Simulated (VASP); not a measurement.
# YSi16C15 (a cell with a defect) (Moissanite) in VASP: a series of runs

Runs on YSi16C15 (a cell with a defect) (Moissanite). Level: PBE. Tasks: electric field gradients.

Everything below comes from runs of VASP 6.6.1. Logs are shortened: lines on timing, memory, paths and dates and some standing lists are left out, and cuts for length are marked.

## 1. The structure

The cell holds a defect, 32 atoms: a = 6.152 Å, b = 6.152 Å, c = 10.096 Å, α = 90.00°, β = 90.00°, γ = 120.00°.

## 2. Electric field gradients, PBE

The input, INCAR:

```
SYSTEM = YSi16C15
ALGO = Fast
EDIFF = 1E-8
ENCUT = 520
GGA = PE
ISIF = 2
ISMEAR = -1
LASPH = .TRUE.
LCHARG = .FALSE.
LEFG = .TRUE.
LREAL = Auto
LWAVE = .FALSE.
NBANDS = 90
NELECT = 136.0
NELM = 60
PREC = Accurate
SIGMA = 0.01
```

The input, KPOINTS:

```
k-points
0
G
  4 4 2
  0 0 0
```

The input, POSCAR:

```
YSi16C15
1.0
    6.1520000000      0.0000000000      0.0000000000
   -3.0760000000      5.3277882840      0.0000000000
    0.0000000000      0.0000000000     10.0960000000
Si Y C
16 1 15
Direct
    0.1666666666      0.3333333334      0.0000000000
    0.1666666666      0.3333333334      0.5000000000
    0.1666666666      0.8333333334      0.0000000000
    0.1666666666      0.8333333334      0.5000000000
    0.6666666666      0.3333333334      0.0000000000
    0.6666666666      0.3333333334      0.5000000000
    0.6666666666      0.8333333334      0.0000000000
    0.6666666666      0.8333333334      0.5000000000
    0.3333333334      0.1666666666      0.2500000000
    0.3333333334      0.1666666666      0.7500000000
    0.3333333334      0.6666666666      0.2500000000
    0.3333333334      0.6666666666      0.7500000000
    0.8333333334      0.1666666666      0.2500000000
    0.8333333334      0.1666666666      0.7500000000
    0.8333333334      0.6666666666      0.2500000000
    0.8333333334      0.6666666666      0.7500000000
    0.1666666666      0.3333333334      0.1925000000
    0.1666666666      0.3333333334      0.6925000000
    0.1666666666      0.8333333334      0.1925000000
    0.1666666666      0.8333333334      0.6925000000
    0.6666666666      0.3333333334      0.1925000000
    0.6666666666      0.3333333334      0.6925000000
    0.6666666666      0.8333333334      0.1925000000
    0.6666666666      0.8333333334      0.6925000000
    0.3333333334      0.1666666666      0.4425000000
    0.3333333334      0.1666666666      0.9425000000
    0.3333333334      0.6666666666      0.4425000000
    0.3333333334      0.6666666666      0.9425000000
    0.8333333334      0.1666666666      0.4425000000
    0.8333333334      0.1666666666      0.9425000000
    0.8333333334      0.6666666666      0.4425000000
    0.8333333334      0.6666666666      0.9425000000
```

Potentials or basis: VASP PAW PBE potentials, release 64 (Si, Y_sv, C).

Started as:

```
$ cat potpaw_PBE.64/Si/POTCAR potpaw_PBE.64/Y_sv/POTCAR potpaw_PBE.64/C/POTCAR > POTCAR
$ mpirun -np 1 vasp_std > vasp.out
```

OUTCAR:

```text
SYSTEM = YSi16C15
   EDIFF = 1E-8
   ENCUT = 520
   GGA = PE
   ISIF = 2
   ISMEAR = -1
   LASPH = .TRUE.
   LREAL = Auto
   NELECT = 136.0
   NELM = 60
   PREC = Accurate

 ion  position               nearest neighbor table
   1  0.167  0.333  0.000-  28 1.87  30 1.87  26 1.87  17 1.94   3 3.08   7 3.08   3 3.08   7 3.08
                             5 3.08   5 3.08  12 3.09  11 3.09  14 3.09  13 3.09  10 3.09   9 3.09
   2  0.167  0.333  0.500-  27 1.87  29 1.87  25 1.87  18 1.94   4 3.08   8 3.08   4 3.08   8 3.08
                             6 3.08   6 3.08  12 3.09  11 3.09  14 3.09  13 3.09  10 3.09   9 3.09
   3  0.167  0.833  0.000-  26 1.87  32 1.87  28 1.87  19 1.94   1 3.08   5 3.08   1 3.08   5 3.08
                             7 3.08   7 3.08  10 3.09   9 3.09  16 3.09  15 3.09  12 3.09  11 3.09
   4  0.167  0.833  0.500-  25 1.87  31 1.87  27 1.87  20 1.94   2 3.08   6 3.08   2 3.08   6 3.08
                             8 3.08   8 3.08  10 3.09   9 3.09  16 3.09  15 3.09  12 3.09  11 3.09
   5  0.667  0.333  0.000-  32 1.87  26 1.87  30 1.87  21 1.94   3 3.08   7 3.08   7 3.08   3 3.08
                             1 3.08   1 3.08  16 3.09  15 3.09  10 3.09   9 3.09  14 3.09  13 3.09
   6  0.667  0.333  0.500-  31 1.87  25 1.87  29 1.87  22 1.94   4 3.08   8 3.08   8 3.08   4 3.08
                             2 3.08   2 3.08  16 3.09  15 3.09  10 3.09   9 3.09  14 3.09  13 3.09
   7  0.667  0.833  0.000-  30 1.87  28 1.87  32 1.87  23 1.94   1 3.08   5 3.08   5 3.08   1 3.08
                             3 3.08   3 3.08  14 3.09  13 3.09  12 3.09  11 3.09  16 3.09  15 3.09
   8  0.667  0.833  0.500-  29 1.87  27 1.87  31 1.87  24 1.94   2 3.08   6 3.08   6 3.08   2 3.08
                             4 3.08   4 3.08  14 3.09  13 3.09  12 3.09  11 3.09  16 3.09  15 3.09
   9  0.333  0.167  0.250-  19 1.87  21 1.87  17 1.87  25 1.94  11 3.08  15 3.08  11 3.08  15 3.08
[... 20 lines left out ...]
  21  0.667  0.333  0.193-  15 1.87   9 1.87  13 1.87   5 1.94  17 3.08  17 3.08
  22  0.667  0.333  0.693-  16 1.87  10 1.87  14 1.87   6 1.94
  23  0.667  0.833  0.193-  13 1.87  11 1.87  15 1.87   7 1.94  17 3.08  17 3.08
  24  0.667  0.833  0.693-  14 1.87  12 1.87  16 1.87   8 1.94
  25  0.333  0.167  0.443-   4 1.87   6 1.87   2 1.87   9 1.94  17 3.09
  26  0.333  0.167  0.943-   3 1.87   5 1.87   1 1.87  10 1.94  17 3.09
  27  0.333  0.667  0.443-   2 1.87   8 1.87   4 1.87  11 1.94  17 3.09
  28  0.333  0.667  0.943-   1 1.87   7 1.87   3 1.87  12 1.94  17 3.09
  29  0.833  0.167  0.443-   8 1.87   2 1.87   6 1.87  13 1.94  17 3.09
  30  0.833  0.167  0.943-   7 1.87   1 1.87   5 1.87  14 1.94  17 3.09
  31  0.833  0.667  0.443-   6 1.87   4 1.87   8 1.87  15 1.94
  32  0.833  0.667  0.943-   5 1.87   3 1.87   7 1.87  16 1.94

 -----------------------------------------------------------------------------
|                                                                             |
|           W    W    AA    RRRRR   N    N  II  N    N   GGGG   !!!           |
|           W    W   A  A   R    R  NN   N  II  NN   N  G    G  !!!           |
|           W    W  A    A  R    R  N N  N  II  N N  N  G       !!!           |
|           W WW W  AAAAAA  RRRRR   N  N N  II  N  N N  G  GGG   !            |
|           WW  WW  A    A  R   R   N   NN  II  N   NN  G    G                |
|           W    W  A    A  R    R  N    N  II  N    N   GGGG   !!!           |
|                                                                             |
|     The distance between some ions is very small. Please check the          |
|     nearest-neighbor list in the OUTCAR file.                               |
|     I HOPE YOU KNOW WHAT YOU ARE DOING!                                     |
|                                                                             |
 -----------------------------------------------------------------------------

  LATTYP: Found a hexagonal cell.
 ALAT       =     6.1520000000
 C/A-ratio  =     1.6410923277

  Lattice vectors:

 A1 = (   6.1520000000,   0.0000000000,   0.0000000000)
 A2 = (  -3.0760000000,   5.3277882840,   0.0000000000)
 A3 = (   0.0000000000,   0.0000000000,  10.0960000000)

Analysis of symmetry for initial positions (statically):
=====================================================================
 Subroutine PRICEL returns:
 Original cell was already a primitive cell.

 Routine SETGRP: Setting up the symmetry group for a
 hexagonal supercell.

 Subroutine GETGRP returns: Found  6 space group operations
 (whereof  2 operations were pure point group operations)
 out of a pool of 24 trial point group operations.

The static configuration has the point symmetry C_1h.
 The point group associated with its full space group is C_3v.
[... 179 lines left out ...]
  Fermi-wavevector in a.u.,A,eV,Ry     =   1.217167  2.300113 20.156978  1.481496
  Thomas-Fermi vector in A             =   2.352497
   LORBIT       =      0    0 simple, 1 ext, 2 COOP (PROOUT), +10 PAW based schemes
   GGA     = PE    functional components
   LHFCALC =     F    Hartree Fock is set to
   AEXX    =    0.0000 exact exchange contribution
   IVDW    =     0    specifies the selected vdW correction
   LEPSILON=     F    determine dielectric tensor
   LRPA    =     F    only Hartree local field effects (RPA)
 non-spin polarized calculation
 RMM-DIIS sequential band-by-band and
  energy-cutoff  :      520.00
  volume of cell :      330.91
 maximum number of plane-waves:      8977
 NGX is ok and might be reduce to    48
   NGX = 23   NGY = 23   NGZ = 37

 number of electron     136.0000003 magnetization

 Free energy of the ion-electron system (eV)
  ---------------------------------------------------
  ext. energy  EPLUGINS =         0.00000000
  ---------------------------------------------------
  free energy    TOTEN  =      -198.98571014 eV

  energy without entropy =     -198.98069358  energy(sigma->0) =     -198.98320186

 E-fermi :  10.0138     XC(G=0): -11.5561

 val. band max:        9.9914839969   @ k =   0.2500   0.0000   0.0000
 cond. band min:      10.0144187841   @ k =   0.2500   0.0000   0.0000
 fundamental gap:      0.0229347872
 Fermi energy:        10.0138185051

 k-point     1 :       0.0000    0.0000    0.0000
  band No.  band energies     occupation
      1     -31.1140      2.00000
      2     -12.5870      2.00000
      3     -12.5870      2.00000
      4     -12.3460      2.00000
      5      -7.1930      2.00000
      6      -5.9946      2.00000
[... 653 lines left out ...]
     79      13.6070      0.00000
     80      13.7305      0.00000
 [bands above 80 left out]

------------------------ aborting loop because EDIFF is reached ----------------------------------------

  FORCE on cell =-STRESS in cart. coord.  units (eV):
  Direction    XX          YY          ZZ          XY          YZ          ZX
  --------------------------------------------------------------------------------------
  -------------------------------------------------------------------------------------
  Total       67.3046317     67.3046317     50.4783693     -0.0000000      0.0000000      0.0000000
  in kB      325.8688945    325.8688945    244.4011649     -0.0000000      0.0000000      0.0000000
  external PRESSURE =     298.7129846 kB  Pullay stress =       0.0000000 kB

 VOLUME and BASIS-vectors are now :
 -----------------------------------------------------------------------------
  energy-cutoff  :      520.00
  volume of cell :      330.91
      direct lattice vectors                 reciprocal lattice vectors
     6.152000000  0.000000000  0.000000000     0.162548765  0.093847573  0.000000000
    -3.076000000  5.327788284  0.000000000     0.000000000  0.187695146  0.000000000
     0.000000000  0.000000000 10.096000000     0.000000000  0.000000000  0.099049128

 POSITION                                       TOTAL-FORCE (eV/Angst)
 -----------------------------------------------------------------------------------
     -0.00000      1.77593      0.00000        -0.000000      0.000000    -11.516343
     -0.00000      1.77593      5.04800        -0.000000      0.000000      0.176114
     -1.53800      4.43982      0.00000         0.012897      0.007446      1.211931
     -1.53800      4.43982      5.04800         0.212990      0.122970      0.569791
      3.07600      1.77593      0.00000        -0.000000     -0.014892      1.211931
      3.07600      1.77593      5.04800        -0.000000     -0.245940      0.569791
[... 24 lines left out ...]
      3.07600      3.55186      4.46748        -0.000000      0.000000     -0.773147
      3.07600      3.55186      9.51548        -0.000000      0.000000     -0.872611
 -----------------------------------------------------------------------------------
    total drift:                                0.000000      0.000001     -0.245913

  FREE ENERGIE OF THE ION-ELECTRON SYSTEM (eV)
  ---------------------------------------------------
  free  energy   TOTEN  =      -198.9857101386 eV

  energy  without entropy=     -198.9806935774  energy(sigma->0) =     -198.98320186

 Electric field gradients (V/A^2)
---------------------------------------------------------------------
 ion       V_xx      V_yy      V_zz      V_xy      V_xz      V_yz
---------------------------------------------------------------------
   1      -0.328    -0.328     0.655    -0.000     0.000    -0.000
   2      -9.468    -9.468    18.936    -0.000     0.000    -0.000
   3      -8.131    -6.714    14.845    -1.227    -0.461    -0.266
   4     -10.584    -8.273    18.857    -2.002    -1.021    -0.589
   5      -6.005    -8.840    14.845    -0.000     0.000     0.532
   6      -7.117   -11.740    18.857    -0.000     0.000     1.179
[... 24 lines left out ...]
  31      -1.083    -1.083     2.166    -0.000     0.000    -0.000
  32      -1.598    -1.598     3.196    -0.000     0.000    -0.000
---------------------------------------------------------------------

 Electric field gradients after diagonalization (V/A^2)
 (convention: |V_zz| > |V_xx| > |V_yy|)
----------------------------------------------------------------------
 ion       V_xx      V_yy      V_zz     asymmetry (V_yy - V_xx)/ V_zz
----------------------------------------------------------------------
   1      -0.328    -0.328     0.655       0.000
   2      -9.468    -9.468    18.936       0.000
   3      -8.852    -6.005    14.857       0.192
   4     -11.785    -7.117    18.902       0.247
   5      -8.852    -6.005    14.857       0.192
   6     -11.785    -7.117    18.902       0.247
[... 24 lines left out ...]
  31      -1.083    -1.083     2.166       0.000
  32      -1.598    -1.598     3.196       0.000
----------------------------------------------------------------------

           NMR quadrupolar parameters

 Cq : quadrupolar parameter    Cq=e*Q*V_zz/h
 eta: asymmetry parameters     (V_yy - V_xx)/ V_zz
 Q  : nuclear electric quadrupole moment in mb (millibarn)
----------------------------------------------------------------------
 ion       Cq(MHz)       eta       Q (mb)
----------------------------------------------------------------------
   1       0.002       0.000       1.000
   2       0.046       0.000       1.000
   3       0.036       0.192       1.000
   4       0.046       0.247       1.000
   5       0.036       0.192       1.000
   6       0.046       0.247       1.000
[... 24 lines left out ...]
  31       0.005       0.000       1.000
  32       0.008       0.000       1.000
----------------------------------------------------------------------
```

Wall time 5.3 min (1 thread of Intel Xeon 6975P-C (Granite Rapids), shared host); peak memory 0.53 GiB.

Results:

| Property | Result |
| --- | --- |
| Free energy | -198.9857 eV |
| Largest force | 15.129 eV/Å |
| Band gap on the k mesh | none (metal or under the smearing width) |

Forces in eV/Å, atoms in the order of the input:
```
Si    0.000   0.000 -11.516
Si    0.000   0.000   0.176
Si    0.013   0.007   1.212
Si    0.213   0.123   0.570
Si    0.000  -0.015   1.212
Si    0.000  -0.246   0.570
Si   -0.013   0.007   1.212
Si   -0.213   0.123   0.570
Si   12.228  -7.060   5.433
Si    0.084  -0.048   0.872
Si    0.000  14.120   5.433
Si    0.000   0.097   0.872
Si  -12.228  -7.060   5.433
Si   -0.084  -0.048   0.872
Si    0.000   0.000   0.701
Si    0.000   0.000   0.904
Y     0.000   0.000  -1.928
C     0.000   0.000  -0.859
C    -0.310  -0.179  -1.206
C    -0.224  -0.129  -0.821
C     0.000   0.358  -1.206
C     0.000   0.259  -0.821
C     0.310  -0.179  -1.206
C     0.224  -0.129  -0.821
C     0.232  -0.134  -0.158
C     0.451  -0.260  -1.179
C     0.000   0.268  -0.158
C     0.000   0.521  -1.179
C    -0.232  -0.134  -0.158
C    -0.451  -0.260  -1.179
C     0.000   0.000  -0.773
C     0.000   0.000  -0.873
```

Electric field gradients, principal values (V/Å²):
| atom | Vxx | Vyy | Vzz |
| --- | --- | --- | --- |
| 1 Si | -0.328 | -0.328 | 0.655 |
| 2 Si | -9.468 | -9.468 | 18.936 |
| 3 Si | -6.005 | -8.852 | 14.857 |
| 4 Si | -7.117 | -11.785 | 18.902 |
| 5 Si | -6.005 | -8.852 | 14.857 |
| 6 Si | -7.117 | -11.785 | 18.902 |
| 7 Si | -6.005 | -8.851 | 14.857 |
| 8 Si | -7.117 | -11.785 | 18.902 |
| 9 Si | 8.302 | 11.806 | -20.108 |
| 10 Si | -8.229 | -8.520 | 16.749 |
| 11 Si | 8.302 | 11.806 | -20.108 |
| 12 Si | -8.229 | -8.521 | 16.749 |
| 13 Si | 8.302 | 11.806 | -20.108 |
| 14 Si | -8.229 | -8.521 | 16.749 |
| 15 Si | -7.967 | -7.967 | 15.935 |
| 16 Si | -8.191 | -8.191 | 16.382 |
| 17 Y | 1.788 | 1.788 | -3.575 |
| 18 C | -0.512 | -0.512 | 1.024 |
| 19 C | -3.805 | -9.795 | 13.601 |
| 20 C | -0.259 | -1.559 | 1.818 |
| 21 C | -3.805 | -9.795 | 13.601 |
| 22 C | -0.259 | -1.559 | 1.818 |
| 23 C | -3.806 | -9.795 | 13.601 |
| 24 C | -0.260 | -1.559 | 1.818 |
| 25 C | -3.868 | -4.272 | 8.140 |
| 26 C | -3.854 | -4.987 | 8.841 |
| 27 C | -3.868 | -4.272 | 8.140 |
| 28 C | -3.854 | -4.987 | 8.841 |
| 29 C | -3.868 | -4.272 | 8.140 |
| 30 C | -3.854 | -4.987 | 8.841 |
| 31 C | -1.083 | -1.083 | 2.166 |
| 32 C | -1.598 | -1.598 | 3.196 |

Caveat: the cell carries a net charge on a neutralising background, which shifts energy and pressure; the cell is charged against a uniform background, so pressure and absolute levels hang on convention; the pressure on the cell as given is tens of GPa.

[end of part 1 of 2]
